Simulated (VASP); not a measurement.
# TaS2 with PBEsol: from relaxation to properties, part 4 of 7

What structure and properties does PBEsol give TaS2, and how near are they to the measured ones? The start is a cell from a database of measured crystal structures.

VASP 6.6.1, plane waves and PAW; the level of theory is named at each step.

So far. Step 4 (Bands along the symmetry lines (PBEsol)): There is no gap at this level. Step 5 (Density of states (PBEsol)): The finer mesh and the other smearing move the Fermi level by +0.02 eV from the 7×7×2 run, a small shift, which tests the Fermi level alone. Of the states within 0.3 eV of the Fermi level, the largest shares in the PAW spheres are Ta d 46 % and S p 15 %. The rest lies in smaller channels or between the spheres. The relaxed cell has a = 3.296, c = 12.255 Å (conventional setting).

**6. Vibrations at Γ (PBEsol)**

Level of this step: PBEsol; plane waves and PAW (Ta_pv, S) (VASP).

Zone-centre modes test whether the atoms sit at a minimum within this cell. IBRION = 8 takes the force constants from linear response, which needs tightly converged orbitals.

INCAR

```
SYSTEM = TaS2
PREC = Accurate
ENCUT = 400
EDIFF = 1E-08
NELM = 100
ISMEAR = 1
SIGMA = 0.2
LREAL = .FALSE.
ALGO = Normal
GGA = PS
NBANDS = 29
LASPH = .TRUE.
LORBIT = 11
LWAVE = .FALSE.
LCHARG = .FALSE.
KPAR = 4
IBRION = 8
ISIF = 2
```

POSCAR

```
TaS2
1.0
    3.2957885858      0.0000000000      0.0000000000
   -1.6478942929      2.8542366408      0.0000000000
    0.0000000000      0.0000000000     12.2546584145
Ta S
2 4
Direct
    0.0000000000      0.0000000000      0.2500000000
    0.0000000000      0.0000000000      0.7500000000
    0.3333333333      0.6666666667      0.1228084195
    0.6666666667      0.3333333333      0.6228084195
    0.3333333333      0.6666666667      0.3771915805
    0.6666666667      0.3333333333      0.8771915805
```

KPOINTS

```
Automatic mesh
0
Gamma
11 11 3
0 0 0
```

PAW data sets: Ta_pv and S (PBE family, release 64).

Started as:

```sh
$ mpirun -np 4 vasp_std
```

Output:

```text
[... set-up lines as in an earlier step ...]
 entering main loop
       N       E                     dE             d eps       ncg     rms          rms(c)
DAV:   1     0.306324184041E+03    0.30632E+03   -0.20696E+04  1960   0.122E+03
DAV:   2    -0.337180515839E+02   -0.34004E+03   -0.33029E+03  2296   0.323E+02
DAV:   3    -0.516880369653E+02   -0.17970E+02   -0.17706E+02  2311   0.705E+01
DAV:   4    -0.520933543609E+02   -0.40532E+00   -0.40399E+00  2408   0.110E+01
DAV:   5    -0.521011029642E+02   -0.77486E-02   -0.77429E-02  2295   0.158E+00    0.286E+01
DAV:   6    -0.495626281482E+02    0.25385E+01   -0.10141E+01  2181   0.169E+01    0.149E+01
DAV:   7    -0.493274857856E+02    0.23514E+00   -0.19793E+00  2290   0.663E+00    0.415E+00
DAV:   8    -0.492942282765E+02    0.33258E-01   -0.29923E-01  2284   0.304E+00    0.141E+00
DAV:   9    -0.492913884337E+02    0.28398E-02   -0.25732E-02  2400   0.788E-01    0.784E-01
DAV:  10    -0.492893968917E+02    0.19915E-02   -0.21045E-02  2358   0.781E-01    0.204E-01
DAV:  11    -0.492891371462E+02    0.25975E-03   -0.38675E-03  2289   0.324E-01    0.728E-02
DAV:  12    -0.492891217221E+02    0.15424E-04   -0.23189E-04  2254   0.980E-02    0.225E-02
DAV:  13    -0.492891346875E+02   -0.12965E-04   -0.22040E-05  2345   0.269E-02    0.210E-02
DAV:  14    -0.492891360343E+02   -0.13468E-05   -0.30524E-06  2233   0.821E-03    0.630E-03
DAV:  15    -0.492891362273E+02   -0.19298E-06   -0.37013E-07  2177   0.315E-03    0.103E-03
DAV:  16    -0.492891362335E+02   -0.62068E-08   -0.88647E-08  2190   0.154E-03
   1 F= -.49289136E+02 E0= -.49287831E+02  d E =-.391578E-02
 Linear response reoptimize wavefunctions to high precision
DAV:   1    -0.492891362275E+02    0.60222E-08   -0.94604E-09  2142   0.451E-04
DAV:   2    -0.492891362275E+02    0.25011E-10   -0.22130E-10  1408   0.863E-05
 Linear response DOF=           4
 Linear response progress:
  Degree of freedom:   1/  4
       N       E                     dE             d eps       ncg     rms          rms(c)
RMM:   1    -0.145755704166E+00   -0.14576E+00    0.11601E+01  7283   0.220E+01
RMM:   3    -0.173658900513E+00    0.34116E-03   -0.40722E-03 13174   0.277E-01    0.869E-02
RMM:   4    -0.172907409351E+00    0.75149E-03   -0.66152E-04 14182   0.118E-01    0.268E-02
RMM:   5    -0.172764589439E+00    0.14282E-03   -0.18686E-04 14856   0.328E-02    0.894E-03
RMM:   6    -0.172721048380E+00    0.43541E-04    0.35647E-07 14758   0.135E-02    0.544E-03
RMM:   7    -0.172722238078E+00   -0.11897E-05   -0.32127E-05 15014   0.606E-03    0.177E-03
RMM:   8    -0.172721307359E+00    0.93072E-06    0.16139E-06 15214   0.340E-03    0.609E-04
RMM:   9    -0.172721005820E+00    0.30154E-06   -0.13372E-05 15591   0.190E-03    0.188E-04
RMM:  10    -0.172720776234E+00    0.22959E-06   -0.49471E-06 16573   0.133E-03    0.873E-05
RMM:  11    -0.172721478039E+00   -0.70181E-06   -0.84523E-06 16293   0.102E-03    0.502E-05
RMM:  12    -0.172721380326E+00    0.97714E-07   -0.18279E-06 16454   0.870E-04    0.171E-05
RMM:  13    -0.172721541064E+00   -0.16074E-06   -0.31718E-06 17010   0.752E-04    0.112E-05
RMM:  14    -0.172721554532E+00   -0.13468E-07   -0.14956E-06 17227   0.689E-04    0.560E-06
RMM:  15    -0.172721740260E+00   -0.18573E-06   -0.30659E-06 17625   0.642E-04    0.544E-06
RMM:  16    -0.172721666796E+00    0.73464E-07   -0.17229E-06 17745   0.614E-04    0.280E-06
RMM:  17    -0.172721714986E+00   -0.48190E-07   -0.17789E-06 17904   0.594E-04    0.323E-06
RMM:  18    -0.172721655252E+00    0.59734E-07   -0.15346E-06 18021   0.581E-04    0.440E-06
RMM:  19    -0.172721681662E+00   -0.26411E-07   -0.16449E-06 18339   0.571E-04    0.367E-06
RMM:  20    -0.172721740147E+00   -0.58485E-07   -0.20562E-06 18410   0.565E-04    0.301E-06
RMM:  21    -0.172721698070E+00    0.42078E-07   -0.16140E-06 18623   0.560E-04    0.354E-06
RMM:  22    -0.172721778992E+00   -0.80923E-07   -0.23389E-06 18649   0.558E-04    0.349E-06
 first order change of Fermi-energy  -0.13984E-03
 force on displaced ion       1 direction 1 : -14.492   0.002   0.000
 Linear response progress:
  Degree of freedom:   2/  4
       N       E                     dE             d eps       ncg     rms          rms(c)
RMM:   1    -0.211380095693E+00   -0.21138E+00    0.11999E+01  2698   0.222E+01
RMM:   2    -0.240938102482E+00   -0.29558E-01   -0.49045E-02  3671   0.134E+00    0.184E-01
RMM:   3    -0.240636171908E+00    0.30193E-03   -0.85940E-03  4400   0.355E-01    0.965E-02
RMM:   4    -0.240147484146E+00    0.48869E-03   -0.75051E-04  4729   0.133E-01    0.801E-02
RMM:   5    -0.239907382228E+00    0.24010E-03   -0.17509E-04  4794   0.469E-02    0.557E-02
RMM:   6    -0.239466827254E+00    0.44055E-03   -0.81788E-05  4474   0.407E-02    0.244E-02
RMM:   7    -0.239381044697E+00    0.85783E-04   -0.81247E-06  5137   0.141E-02    0.872E-03
RMM:   8    -0.239394567177E+00   -0.13522E-04   -0.48181E-06  4488   0.956E-03    0.194E-03
RMM:   9    -0.239400425454E+00   -0.58583E-05   -0.12999E-06  5072   0.273E-03    0.123E-03
RMM:  10    -0.239401801160E+00   -0.13757E-05    0.18684E-07  5368   0.133E-03    0.660E-04
RMM:  11    -0.239401759377E+00    0.41783E-07   -0.20194E-07  5312   0.105E-03    0.567E-05
RMM:  12    -0.239401680529E+00    0.78848E-07    0.46570E-07  5568   0.821E-04    0.330E-05
RMM:  13    -0.239401557446E+00    0.12308E-06    0.49894E-07  5760   0.748E-04    0.294E-05
RMM:  14    -0.239401555558E+00    0.18885E-08    0.39409E-07  5908   0.718E-04    0.140E-05
RMM:  15    -0.239401547590E+00    0.79679E-08    0.54287E-07  5988   0.701E-04    0.706E-06
RMM:  16    -0.239401537522E+00    0.10068E-07    0.48654E-07  6075   0.693E-04    0.466E-06
RMM:  17    -0.239401540508E+00   -0.29864E-08    0.86092E-07  6144   0.687E-04    0.128E-06
RMM:  18    -0.239401519101E+00    0.21407E-07    0.82172E-07  6207   0.685E-04    0.146E-06
RMM:  19    -0.239401499283E+00    0.19819E-07    0.13338E-06  6243   0.683E-04    0.816E-07
RMM:  20    -0.239401477493E+00    0.21790E-07    0.12495E-06  6317   0.682E-04    0.115E-06
RMM:  21    -0.239401460965E+00    0.16528E-07    0.14348E-06  6362   0.681E-04    0.143E-06
RMM:  22    -0.239401446391E+00    0.14574E-07    0.16337E-06  6415   0.681E-04    0.143E-06
RMM:  23    -0.239401441765E+00    0.46257E-08    0.17041E-06  6436   0.681E-04    0.187E-06
RMM:  24    -0.239401437212E+00    0.45529E-08    0.16774E-06  6485   0.681E-04    0.180E-06
RMM:  25    -0.239401417599E+00    0.19614E-07    0.22017E-06  6502   0.680E-04    0.207E-06
RMM:  26    -0.239401405336E+00    0.12263E-07    0.20903E-06  6553   0.680E-04    0.222E-06
RMM:  27    -0.239401394117E+00    0.11219E-07    0.24475E-06  6563   0.680E-04    0.198E-06
 first order change of Fermi-energy   0.24283E-03
 force on displaced ion       1 direction 3 :  -0.000  -0.000 -22.648
 Linear response progress:
  Degree of freedom:   3/  4
       N       E                     dE             d eps       ncg     rms          rms(c)
RMM:   1    -0.961890698670E-01   -0.96189E-01    0.16331E-02 24993   0.164E+00
RMM:   2    -0.961762498989E-01    0.12820E-04   -0.37095E-03 16780   0.300E-01    0.117E-01
RMM:   3    -0.965283531267E-01   -0.35210E-03   -0.60986E-04 19731   0.862E-02    0.644E-02
RMM:   4    -0.969724097873E-01   -0.44406E-03   -0.18430E-04 17899   0.535E-02    0.145E-02
RMM:   5    -0.969214479856E-01    0.50962E-04   -0.19054E-05 18964   0.160E-02    0.756E-03
RMM:   6    -0.969109864598E-01    0.10462E-04   -0.17441E-06 20825   0.624E-03    0.719E-03
RMM:   7    -0.969037643171E-01    0.72221E-05   -0.98667E-07 20410   0.357E-03    0.169E-03
RMM:   8    -0.969172378226E-01   -0.13474E-04   -0.25515E-06 19651   0.187E-03    0.601E-04
RMM:   9    -0.969173954894E-01   -0.15767E-06    0.36478E-06 21674   0.733E-04    0.281E-04
RMM:  10    -0.969161579719E-01    0.12375E-05    0.19758E-07 22007   0.499E-04    0.764E-05
RMM:  11    -0.969161288845E-01    0.29087E-07   -0.70027E-07 24427   0.428E-04    0.391E-05
RMM:  12    -0.969160995700E-01    0.29315E-07    0.40882E-09 24687   0.410E-04    0.145E-05
RMM:  13    -0.969161222362E-01   -0.22666E-07    0.56549E-09 24718   0.408E-04    0.575E-06
RMM:  14    -0.969161288440E-01   -0.66078E-08    0.75606E-08 25173   0.406E-04    0.329E-06
 first order change of Fermi-energy   0.57700E-05
 force on displaced ion       3 direction 1 :  -6.666   0.009  -0.001
 Linear response progress:
  Degree of freedom:   4/  4
       N       E                     dE             d eps       ncg     rms          rms(c)
RMM:   1    -0.148103709704E+00   -0.14810E+00    0.21795E-02  5704   0.175E+00
RMM:   2    -0.144596909041E+00    0.35068E-02   -0.47830E-03  3974   0.341E-01    0.293E-01
RMM:   3    -0.146555800470E+00   -0.19589E-02   -0.23652E-03  4538   0.173E-01    0.268E-01
RMM:   4    -0.144540785989E+00    0.20150E-02   -0.11939E-03  4421   0.111E-01    0.154E-01
RMM:   5    -0.144619403106E+00   -0.78617E-04   -0.12224E-04  4100   0.464E-02    0.398E-02
RMM:   6    -0.144656862627E+00   -0.37460E-04   -0.17220E-05  4599   0.178E-02    0.800E-03
RMM:   7    -0.144636024630E+00    0.20838E-04    0.22909E-06  4287   0.684E-03    0.266E-03
RMM:   8    -0.144634999766E+00    0.10249E-05   -0.24962E-07  4675   0.251E-03    0.123E-03
RMM:   9    -0.144638039947E+00   -0.30402E-05    0.20185E-06  4829   0.106E-03    0.236E-04
RMM:  10    -0.144638691323E+00   -0.65138E-06    0.36739E-06  5249   0.575E-04    0.118E-04
RMM:  11    -0.144638497810E+00    0.19351E-06    0.37360E-06  5383   0.456E-04    0.736E-05
RMM:  12    -0.144638545655E+00   -0.47846E-07    0.27324E-06  5527   0.438E-04    0.223E-05
RMM:  13    -0.144638526736E+00    0.18919E-07    0.30703E-06  5746   0.428E-04    0.666E-06
RMM:  14    -0.144638520059E+00    0.66779E-08    0.28469E-06  5747   0.426E-04    0.280E-06
RMM:  15    -0.144638527009E+00   -0.69503E-08    0.31663E-06  5878   0.425E-04    0.217E-06
RMM:  16    -0.144638522171E+00    0.48378E-08    0.30314E-06  5856   0.425E-04    0.995E-07
RMM:  17    -0.144638523670E+00   -0.14988E-08    0.31585E-06  5970   0.425E-04    0.291E-07
RMM:  18    -0.144638524657E+00   -0.98741E-09    0.31857E-06  5978   0.425E-04    0.209E-07
RMM:  19    -0.144638523848E+00    0.80891E-09    0.33430E-06  6069   0.425E-04    0.933E-08
 first order change of Fermi-energy  -0.18145E+00
 force on displaced ion       3 direction 3 :  -0.000  -0.000 -14.827
 Linear response finished
```

Wall time 13 min (4 MPI ranks of Intel Xeon Platinum 8488C (Sapphire Rapids), shared host); peak memory 3.4 GiB; 51 min of CPU time.

OUTCAR, selected parts (step 6):

```text
   k-points           NKPTS =     32   k-points in BZ     NKDIM =     32   number of bands    NBANDS=     29

   NELECT =      46.0000    total number of electrons

  Total       -0.0552293     -0.0552293     -0.0417377      0.0000000      0.0000000      0.0000000
  in kB       -0.7675909     -0.7675909     -0.5800814      0.0000000      0.0000000      0.0000000
  external PRESSURE =      -0.7050877 kB  Pullay stress =       0.0000000 kB

 POSITION                                       TOTAL-FORCE (eV/Angst)
 -----------------------------------------------------------------------------------
      0.00000      0.00000      3.06366         0.000000     -0.000000     -0.000000
      0.00000      0.00000      9.19099         0.000000     -0.000000     -0.000000
     -0.00000      1.90282      1.50498        -0.000000      0.000000     -0.024945
      1.64789      0.95141      7.63230         0.000000     -0.000000     -0.024945
     -0.00000      1.90282      4.62235        -0.000000      0.000000      0.024945
      1.64789      0.95141     10.74968         0.000000     -0.000000      0.024945
 -----------------------------------------------------------------------------------
    total drift:                               -0.000000     -0.000000      0.000000

 Eigenvectors and eigenvalues of the dynamical matrix
 ----------------------------------------------------

   1 f  =   11.745413 THz    73.798608 2PiTHz  391.784815 cm-1    48.575104 meV
             X         Y         Z           dx          dy          dz
      0.000000  0.000000  3.063665    -0.000000    0.000000    0.000000
      0.000000  0.000000  9.190994     0.000000    0.000000   -0.000000
     -0.000000  1.902824  1.504975     0.000000   -0.000000   -0.500000
      1.647894  0.951412  7.632304    -0.000000   -0.000000   -0.500000
     -0.000000  1.902824  4.622354     0.000000   -0.000000    0.500000
      1.647894  0.951412 10.749683    -0.000000   -0.000000    0.500000

   2 f  =   11.639532 THz    73.133338 2PiTHz  388.253002 cm-1    48.137216 meV
             X         Y         Z           dx          dy          dz
      0.000000  0.000000  3.063665    -0.000000    0.000000    0.000000
      0.000000  0.000000  9.190994     0.000000    0.000000   -0.000000
     -0.000000  1.902824  1.504975     0.000000   -0.000000   -0.500000
      1.647894  0.951412  7.632304    -0.000000   -0.000000    0.500000
     -0.000000  1.902824  4.622354     0.000000   -0.000000    0.500000
      1.647894  0.951412 10.749683     0.000000   -0.000000   -0.500000

   3 f  =   11.294040 THz    70.962547 2PiTHz  376.728629 cm-1    46.708376 meV
             X         Y         Z           dx          dy          dz
      0.000000  0.000000  3.063665    -0.000000    0.000000    0.351141
      0.000000  0.000000  9.190994     0.000000    0.000000   -0.351141
     -0.000000  1.902824  1.504975     0.000000   -0.000000   -0.433993
      1.647894  0.951412  7.632304     0.000000   -0.000000    0.433993
     -0.000000  1.902824  4.622354     0.000000   -0.000000   -0.433993
      1.647894  0.951412 10.749683     0.000000    0.000000    0.433993

   4 f  =   10.560658 THz    66.354570 2PiTHz  352.265627 cm-1    43.675352 meV
             X         Y         Z           dx          dy          dz
      0.000000  0.000000  3.063665     0.000000   -0.000000   -0.361873
      0.000000  0.000000  9.190994    -0.000000   -0.000000   -0.361873
     -0.000000  1.902824  1.504975    -0.000000    0.000000    0.429563
      1.647894  0.951412  7.632304    -0.000000   -0.000000    0.429563
     -0.000000  1.902824  4.622354    -0.000000    0.000000    0.429563
      1.647894  0.951412 10.749683    -0.000000   -0.000000    0.429563

   5 f  =    8.734633 THz    54.881319 2PiTHz  291.356000 cm-1    36.123524 meV
             X         Y         Z           dx          dy          dz
      0.000000  0.000000  3.063665     0.361301   -0.000008    0.000000
      0.000000  0.000000  9.190994     0.361301   -0.000008    0.000000
[...]
0.000000  0.000000  9.190994    -0.358860    0.000004   -0.000000
     -0.000000  1.902824  1.504975    -0.430824    0.000005    0.000000
      1.647894  0.951412  7.632304     0.430824   -0.000005    0.000000
     -0.000000  1.902824  4.622354    -0.430824    0.000005    0.000000
      1.647894  0.951412 10.749683     0.430824   -0.000005   -0.000000

   8 f  =    8.590838 THz    53.977829 2PiTHz  286.559518 cm-1    35.528836 meV
             X         Y         Z           dx          dy          dz
      0.000000  0.000000  3.063665     0.000004    0.358860    0.000000
      0.000000  0.000000  9.190994    -0.000004   -0.358860    0.000000
     -0.000000  1.902824  1.504975    -0.000005   -0.430824    0.000000
      1.647894  0.951412  7.632304     0.000005    0.430824    0.000000
     -0.000000  1.902824  4.622354    -0.000005   -0.430824    0.000000
      1.647894  0.951412 10.749683     0.000005    0.430824    0.000000

   9 f  =    6.826399 THz    42.891532 2PiTHz  227.704172 cm-1    28.231707 meV
             X         Y         Z           dx          dy          dz
      0.000000  0.000000  3.063665    -0.000000    0.000000   -0.000000
      0.000000  0.000000  9.190994    -0.000000    0.000000   -0.000000
     -0.000000  1.902824  1.504975     0.500000   -0.000008    0.000000
      1.647894  0.951412  7.632304    -0.500000    0.000008    0.000000
     -0.000000  1.902824  4.622354    -0.500000    0.000008    0.000000
      1.647894  0.951412 10.749683     0.500000   -0.000008    0.000000

  10 f  =    6.826399 THz    42.891532 2PiTHz  227.704172 cm-1    28.231707 meV
             X         Y         Z           dx          dy          dz
      0.000000  0.000000  3.063665     0.000000   -0.000000   -0.000000
      0.000000  0.000000  9.190994    -0.000000   -0.000000   -0.000000
     -0.000000  1.902824  1.504975     0.000008    0.500000   -0.000000
      1.647894  0.951412  7.632304    -0.000008   -0.500000   -0.000000
     -0.000000  1.902824  4.622354    -0.000008   -0.500000   -0.000000
      1.647894  0.951412 10.749683     0.000008    0.500000    0.000000

  11 f  =    6.736759 THz    42.328305 2PiTHz  224.714093 cm-1    27.860984 meV
             X         Y         Z           dx          dy          dz
      0.000000  0.000000  3.063665    -0.000000    0.000000    0.000000
      0.000000  0.000000  9.190994    -0.000000   -0.000000    0.000000
     -0.000000  1.902824  1.504975     0.500000   -0.000031    0.000000
      1.647894  0.951412  7.632304     0.500000   -0.000031   -0.000000
     -0.000000  1.902824  4.622354    -0.500000    0.000031   -0.000000
      1.647894  0.951412 10.749683    -0.500000    0.000031   -0.000000

  12 f  =    6.736759 THz    42.328305 2PiTHz  224.714093 cm-1    27.860984 meV
             X         Y         Z           dx          dy          dz
      0.000000  0.000000  3.063665    -0.000000   -0.000000    0.000000
      0.000000  0.000000  9.190994    -0.000000   -0.000000    0.000000
     -0.000000  1.902824  1.504975    -0.000031   -0.500000   -0.000000
      1.647894  0.951412  7.632304    -0.000031   -0.500000    0.000000
     -0.000000  1.902824  4.622354     0.000031    0.500000    0.000000
      1.647894  0.951412 10.749683     0.000031    0.500000    0.000000

  13 f  =    0.826110 THz     5.190602 2PiTHz   27.556064 cm-1     3.416515 meV
             X         Y         Z           dx          dy          dz
      0.000000  0.000000  3.063665     0.000000   -0.000000   -0.613759
      0.000000  0.000000  9.190994    -0.000000    0.000000    0.613759
     -0.000000  1.902824  1.504975     0.000000   -0.000000   -0.248294
      1.647894  0.951412  7.632304    -0.000000    0.000000    0.248294
     -0.000000  1.902824  4.622354     0.000000   -0.000000   -0.248294
      1.647894  0.951412 10.749683    -0.000000    0.000000    0.248294
    [... 43 further lines ...]
     -0.000000  1.902824  4.622354    -0.009115   -0.255316    0.000000
      1.647894  0.951412 10.749683    -0.009115   -0.255316    0.000000

 ELASTIC MODULI CONTR FROM IONIC RELAXATION (kBar)
 Direction    XX          YY          ZZ          XY          YZ          ZX
 --------------------------------------------------------------------------------
 XX        -342.4614   -247.1153   -826.7286     -0.0000     -0.0000      0.0000
 YY        -247.1153   -342.4614   -826.7286      0.0000     -0.0000      0.0000
 ZZ        -826.7286   -826.7286  -2318.5456      0.0000     -0.0000      0.0000
 XY          -0.0000      0.0000      0.0000    -47.6730      0.0000     -0.0000
 YZ          -0.0000      0.0000     -0.0000      0.0000   -763.9502      0.0000
 ZX           0.0000      0.0000      0.0000     -0.0000      0.0000   -620.3208
 --------------------------------------------------------------------------------

[... 7 parts as in an earlier step ...]

[... 3 further parts left out ...]
```

Energies printed during the response cycles are not total energies of the cell.

This step gave:

```yaml
bands: 29
irreducible_k_points: 32
pressure_of_the_cell: -0.07051 GPa
largest_force_of_the_cell: 0.02494 eV/Å
fermi_energy: 4.632 eV
```

The modes at Γ (shares of kinetic energy by element, %):

```csv
mode,frequency (cm⁻¹),symmetry,Ta %,S %
1,-0.2,acoustic,74,26
2,-0.2,acoustic,74,26
3,-0.1,acoustic,74,26
4,18.2,E2g,74,26
5,18.2,E2g,74,26
6,27.6,Bg,75,25
7,224.7,E1g,0,100
8,224.7,E1g,0,100
9,227.7,E2u,0,100
10,227.7,E2u,0,100
11,286.6,E2g,26,74
12,286.6,E2g,26,74
13,291.4,E1u,26,74
14,291.4,E1u,26,74
15,352.3,A2u,26,74
16,376.7,Bg,25,75
17,388.3,Bu,0,100
18,391.8,A1g,0,100
```

Displacements in mode 4 (18.2 cm⁻¹), the largest set to 1:
```
Ta1  0.00  1.00  0.00
Ta2  0.00 -1.00  0.00
S3   0.00  0.99  0.00
S4   0.00 -0.99  0.00
S5   0.00  0.99  0.00
S6   0.00 -0.99  0.00
```

Displacements in mode 15 (352.3 cm⁻¹), the largest set to 1:
```
Ta1  0.00  0.00 -0.35
Ta2  0.00  0.00 -0.35
S3   0.00  0.00  1.00
S4   0.00  0.00  1.00
S5   0.00  0.00  1.00
S6   0.00  0.00  1.00
```

The three acoustic modes lie within 0.2 cm⁻¹ of zero, and all others are real. By the characters of their eigenvectors the optical modes sort into (cm⁻¹) Raman active: E2g 18, E1g 225, E2g 287, A1g 392; infrared active: E1u 291, A2u 352; silent: Bg 28, E2u 228, Bg 377, Bu 388. B labels carry no number here, since it depends on the setting of the axes. With a centre of inversion no mode is active in both.

(Part 4 of 7 ends here.)

[Lines on the potential files, build, host, timing and source positions are cut from VASP's logs without a mark.]

[Logs are printed without paths, hosts, clocks, repeated set-up lines and the standing remarks that a program may print on its own settings, such as how far it seeks lower states.]

[Hosts, paths, dates, database ids (printed as entryN), source tags and the programs' standing remarks are cut or masked in the printed files.]

[A measured line is paired with the nearest computed mode of its activity, which favours agreement.]

[In band tables of VASP the shares of atoms and orbitals are scaled to a sum of 1 inside the atoms' spheres.]
